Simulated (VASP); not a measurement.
# H4BrN (P-43m) in VASP: notebook, part 2 of 3

VASP 6.6.1. Earlier steps stand in the parts before.

## 3. Single point, PBEsol (10.12 Å³/atom)

This run uses another cell than the first one, of 10.12 Å³/atom.

INCAR

```
ALGO     = Normal         # electronic algorithm
EDIFF    = 1E-6           # SCF threshold, eV
ENCUT    = 600            # plane-wave cutoff, eV
GGA      = PS             # functional
GGA_COMPAT= False        
ISIF     = 2              # what is computed and relaxed
ISMEAR   = 0              # smearing method
LASPH    = True           # aspherical terms in the spheres
LCHARG   = True           # write CHGCAR
LELF     = True           # ELF
LREAL    = False          # projectors in reciprocal space
LVHAR    = True         
LWAVE    = False          # write WAVECAR
NBANDS   = 17             # bands
NELM     = 120            # most SCF steps
PREC     = Accurate       # precision mode
SIGMA    = 0.02           # smearing width, eV
```

KPOINTS

```
k-points
0
Gamma
  6 6 6
```

POSCAR

```
H4BrN
1.0
    3.9302264290      0.0000000000      0.0000000000
    0.0000000000      3.9302264290      0.0000000000
    0.0000000000      0.0000000000      3.9302264290
H Br N
4 1 1
Direct
    0.1538310290      0.1538310290      0.1538310290
    0.1538310290      0.8461689710      0.8461689710
    0.8461689710      0.8461689710      0.1538310290
    0.8461689710      0.1538310290      0.8461689710
    0.5000000000      0.5000000000      0.5000000000
    0.0000000000      0.0000000000      0.0000000000
```

Potentials or basis: VASP PAW PBE potentials, release 64 (H, Br, N).

The run is started by

```bash
> cat potpaw_PBE.64/H/POTCAR potpaw_PBE.64/Br/POTCAR potpaw_PBE.64/N/POTCAR > POTCAR
> mpirun -np 1 vasp_std > vasp.out
```

OUTCAR:

```text
EDIFF = 1E-6
   ENCUT = 600
   GGA = PS
   ISIF = 2
   ISMEAR = 0
   LASPH = True
   LREAL = False
   NELM = 120
   PREC = Accurate

 ion  position               nearest neighbor table
   1  0.154  0.154  0.154-   6 1.05
   2  0.154  0.846  0.846-   6 1.05
   3  0.846  0.846  0.154-   6 1.05
   4  0.846  0.154  0.846-   6 1.05
   5  0.500  0.500  0.500-
   6  0.000  0.000  0.000-   1 1.05   2 1.05   3 1.05   4 1.05

  LATTYP: Found a simple cubic cell.
 ALAT       =     3.9302264290

  Lattice vectors:

 A1 = (   3.9302264290,   0.0000000000,   0.0000000000)
 A2 = (   0.0000000000,   3.9302264290,   0.0000000000)
 A3 = (   0.0000000000,   0.0000000000,   3.9302264290)

Analysis of symmetry for initial positions (statically):
=====================================================================
 Subroutine PRICEL returns:
 Original cell was already a primitive cell.

 Routine SETGRP: Setting up the symmetry group for a
[... 173 lines left out ...]

 val. band max:       -0.1960851387   @ k =   0.5000   0.5000   0.0000
 cond. band min:       4.1149440155   @ k =   0.0000   0.0000   0.0000
 fundamental gap:      4.3110291542
 Fermi energy:        -0.1010967294

 k-point     1 :       0.0000    0.0000    0.0000
  band No.  band energies     occupation
      1     -18.0472      2.00000
      2     -12.9339      2.00000
      3      -7.3337      2.00000
      4      -7.3337      2.00000
      5      -7.3337      2.00000
      6      -0.2286      2.00000
[... 377 lines left out ...]
      4      -7.6031      2.00000
      5      -7.6031      2.00000
      6      -1.7879      2.00000
[... 9 lines left out ...]
     16      17.5146      0.00000
     17      17.5189      0.00000

------------------------ aborting loop because EDIFF is reached ----------------------------------------

  FORCE on cell =-STRESS in cart. coord.  units (eV):
  Direction    XX          YY          ZZ          XY          YZ          ZX
  --------------------------------------------------------------------------------------
  -------------------------------------------------------------------------------------
  Total        0.2431832      0.2431832      0.2431832     -0.0000000     -0.0000000      0.0000000
  in kB        6.4178781      6.4178781      6.4178781     -0.0000000     -0.0000000      0.0000000
  external PRESSURE =       6.4178781 kB  Pullay stress =       0.0000000 kB

 VOLUME and BASIS-vectors are now :
 -----------------------------------------------------------------------------
  energy-cutoff  :      600.00
  volume of cell :       60.71
      direct lattice vectors                 reciprocal lattice vectors
     3.930226429  0.000000000  0.000000000     0.254438267  0.000000000  0.000000000
     0.000000000  3.930226429  0.000000000     0.000000000  0.254438267  0.000000000
     0.000000000  0.000000000  3.930226429     0.000000000  0.000000000  0.254438267

 POSITION                                       TOTAL-FORCE (eV/Angst)
 -----------------------------------------------------------------------------------
      0.60459      0.60459      0.60459         0.008845      0.008845      0.008845
      0.60459      3.32564      3.32564         0.008845     -0.008845     -0.008845
      3.32564      3.32564      0.60459        -0.008845     -0.008845      0.008845
      3.32564      0.60459      3.32564        -0.008845      0.008845     -0.008845
      1.96511      1.96511      1.96511        -0.000000     -0.000000     -0.000000
      0.00000      0.00000      0.00000        -0.000000     -0.000000      0.000000
 -----------------------------------------------------------------------------------
    total drift:                               -0.000000     -0.000000      0.000000

  FREE ENERGIE OF THE ION-ELECTRON SYSTEM (eV)
  ---------------------------------------------------
  free  energy   TOTEN  =       -27.1412445002 eV

  energy  without entropy=      -27.1412445002  energy(sigma->0) =      -27.14124450
```

Run time: 29 s. Hardware: 1 thread of Intel Xeon 8259CL, shared host; peak memory 0.18 GiB.

Results:

```yaml
Free_energy: -27.1412 eV
Pressure: 0.6 GPa
Largest_force: 0.015 eV/Å
Band_gap_on_the_k_mesh: 4.31 eV (least direct gap 4.34 eV)
```

Forces on the atoms (eV/Å):
```
H    0.009  0.009  0.009
H    0.009 -0.009 -0.009
H   -0.009 -0.009  0.009
H   -0.009  0.009 -0.009
Br   0.000  0.000  0.000
N    0.000  0.000  0.000
```

Caveat: the PAW data sets were made with another functional, which shifts forces and pressure a little. A k mesh can miss the band edges.

## 4. Single point, PBEsol

This run uses another cell than the first one, of 10.43 Å³/atom.

INCAR

```
  PREC = Accurate
  ENCUT = 600
  EDIFF = 1E-6
  ISMEAR = 0
  SIGMA = 0.02
  LREAL = False
  LASPH = True
  NELM = 120
  ALGO = Normal
  ISIF = 2
  LWAVE = False
  LCHARG = False
  GGA = PS
  NBANDS = 17
  GGA_COMPAT = False
```

KPOINTS

```
regular mesh
0
Gamma
  6 6 6
```

POSCAR

```
H4BrN
1.0
    3.9703335504      0.0000000000      0.0000000000
    0.0000000000      3.9703335504      0.0000000000
    0.0000000000      0.0000000000      3.9703335504
H Br N
4 1 1
Direct
    0.1522585420      0.1522585420      0.1522585420
    0.1522585420      0.8477414580      0.8477414580
    0.8477414580      0.8477414580      0.1522585420
    0.8477414580      0.1522585420      0.8477414580
    0.5000000000      0.5000000000      0.5000000000
    0.0000000000      0.0000000000      0.0000000000
```

Potentials or basis: VASP PAW PBE potentials, release 64 (H, Br, N).

The run is started by

```bash
> cat potpaw_PBE.64/H/POTCAR potpaw_PBE.64/Br/POTCAR potpaw_PBE.64/N/POTCAR > POTCAR
> mpirun -np 1 vasp_std > vasp.out
```

OUTCAR:

```text
PREC = Accurate
   ENCUT = 600
   EDIFF = 1E-6
   ISMEAR = 0
   LREAL = False
   LASPH = True
   NELM = 120
   ISIF = 2
   GGA = PS

 ion  position               nearest neighbor table
   1  0.152  0.152  0.152-   6 1.05
   2  0.152  0.848  0.848-   6 1.05
   3  0.848  0.848  0.152-   6 1.05
   4  0.848  0.152  0.848-   6 1.05
   5  0.500  0.500  0.500-
   6  0.000  0.000  0.000-   1 1.05   2 1.05   3 1.05   4 1.05

  LATTYP: Found a simple cubic cell.
 ALAT       =     3.9703335504

  Lattice vectors:

 A1 = (   3.9703335504,   0.0000000000,   0.0000000000)
 A2 = (   0.0000000000,   3.9703335504,   0.0000000000)
 A3 = (   0.0000000000,   0.0000000000,   3.9703335504)

Analysis of symmetry for initial positions (statically):
=====================================================================
 Subroutine PRICEL returns:
 Original cell was already a primitive cell.

 Routine SETGRP: Setting up the symmetry group for a
 simple cubic supercell.

 Subroutine GETGRP returns: Found 24 space group operations
[... 173 lines left out ...]
 fundamental gap:      4.1734082961
 Fermi energy:        -0.2575506958

 k-point     1 :       0.0000    0.0000    0.0000
  band No.  band energies     occupation
      1     -18.2546      2.00000
      2     -13.0538      2.00000
      3      -7.5536      2.00000
      4      -7.5536      2.00000
      5      -7.5536      2.00000
      6      -0.4042      2.00000
[... 377 lines left out ...]
      4      -7.8044      2.00000
      5      -7.8044      2.00000
      6      -1.8718      2.00000
[... 9 lines left out ...]
     16      17.1305      0.00000
     17      17.1553      0.00000

------------------------ aborting loop because EDIFF is reached ----------------------------------------

  FORCE on cell =-STRESS in cart. coord.  units (eV):
  Direction    XX          YY          ZZ          XY          YZ          ZX
  --------------------------------------------------------------------------------------
  -------------------------------------------------------------------------------------
  Total       -0.0459848     -0.0459848     -0.0459848      0.0000000     -0.0000000      0.0000000
  in kB       -1.1771833     -1.1771833     -1.1771833      0.0000000     -0.0000000      0.0000000
  external PRESSURE =      -1.1771833 kB  Pullay stress =       0.0000000 kB

 VOLUME and BASIS-vectors are now :
 -----------------------------------------------------------------------------
  energy-cutoff  :      600.00
  volume of cell :       62.59
      direct lattice vectors                 reciprocal lattice vectors
     3.970333550  0.000000000  0.000000000     0.251868007  0.000000000  0.000000000
     0.000000000  3.970333550  0.000000000     0.000000000  0.251868007  0.000000000
     0.000000000  0.000000000  3.970333550     0.000000000  0.000000000  0.251868007

 POSITION                                       TOTAL-FORCE (eV/Angst)
 -----------------------------------------------------------------------------------
      0.60452      0.60452      0.60452         0.008067      0.008067      0.008067
      0.60452      3.36582      3.36582         0.008067     -0.008067     -0.008067
      3.36582      3.36582      0.60452        -0.008067     -0.008067      0.008067
      3.36582      0.60452      3.36582        -0.008067      0.008067     -0.008067
      1.98517      1.98517      1.98517        -0.000000      0.000000     -0.000000
      0.00000      0.00000      0.00000        -0.000000     -0.000000      0.000000
 -----------------------------------------------------------------------------------
    total drift:                               -0.000000     -0.000000     -0.000000

  FREE ENERGIE OF THE ION-ELECTRON SYSTEM (eV)
  ---------------------------------------------------
  free  energy   TOTEN  =       -27.1450726507 eV

  energy  without entropy=      -27.1450726507  energy(sigma->0) =      -27.14507265
```

OSZICAR:

```text
N       E                     dE             d eps       ncg     rms          rms(c)
DAV:   1     0.604707438411E+02    0.60471E+02   -0.70492E+03   680   0.896E+02
DAV:   2    -0.231398501180E+02   -0.83611E+02   -0.76221E+02   957   0.172E+02
DAV:   3    -0.286639990197E+02   -0.55241E+01   -0.54779E+01   816   0.444E+01
DAV:   4    -0.287069179206E+02   -0.42919E-01   -0.42905E-01   887   0.445E+00
DAV:   5    -0.287071272276E+02   -0.20931E-03   -0.20930E-03   824   0.324E-01    0.803E+00
DAV:   6    -0.272162129433E+02    0.14909E+01   -0.22191E+00   876   0.115E+01    0.380E+00
DAV:   7    -0.271558009755E+02    0.60412E-01   -0.36312E-01   730   0.388E+00    0.247E+00
DAV:   8    -0.271456053280E+02    0.10196E-01   -0.44404E-02   822   0.150E+00    0.311E-01
DAV:   9    -0.271443678372E+02    0.12375E-02   -0.34011E-03   930   0.621E-01    0.123E-01
DAV:  10    -0.271450223673E+02   -0.65453E-03   -0.97032E-04   710   0.220E-01    0.507E-02
DAV:  11    -0.271450452300E+02   -0.22863E-04   -0.26324E-05   883   0.407E-02    0.282E-02
DAV:  12    -0.271450719642E+02   -0.26734E-04   -0.35494E-05   718   0.374E-02    0.422E-03
DAV:  13    -0.271450726507E+02   -0.68649E-06   -0.10712E-06   733   0.828E-03
   1 F= -.27145073E+02 E0= -.27145073E+02  d E =-.657622E-14
```

Wall time 34 s (1 thread of Intel Xeon 8259CL, shared host); peak memory 0.18 GiB.

What came out:

```yaml
Free_energy: -27.1451 eV
Pressure: -0.1 GPa
Largest_force: 0.014 eV/Å
Band_gap_on_the_k_mesh: 4.17 eV (least direct gap 4.22 eV)
```

Forces on the atoms (eV/Å):
```
H    0.008  0.008  0.008
H    0.008 -0.008 -0.008
H   -0.008 -0.008  0.008
H   -0.008  0.008 -0.008
Br   0.000  0.000  0.000
N    0.000  0.000  0.000
```

Caveat: the PAW data sets were made with another functional, which shifts forces and pressure a little.

(Part 2 of 3 ends here.)
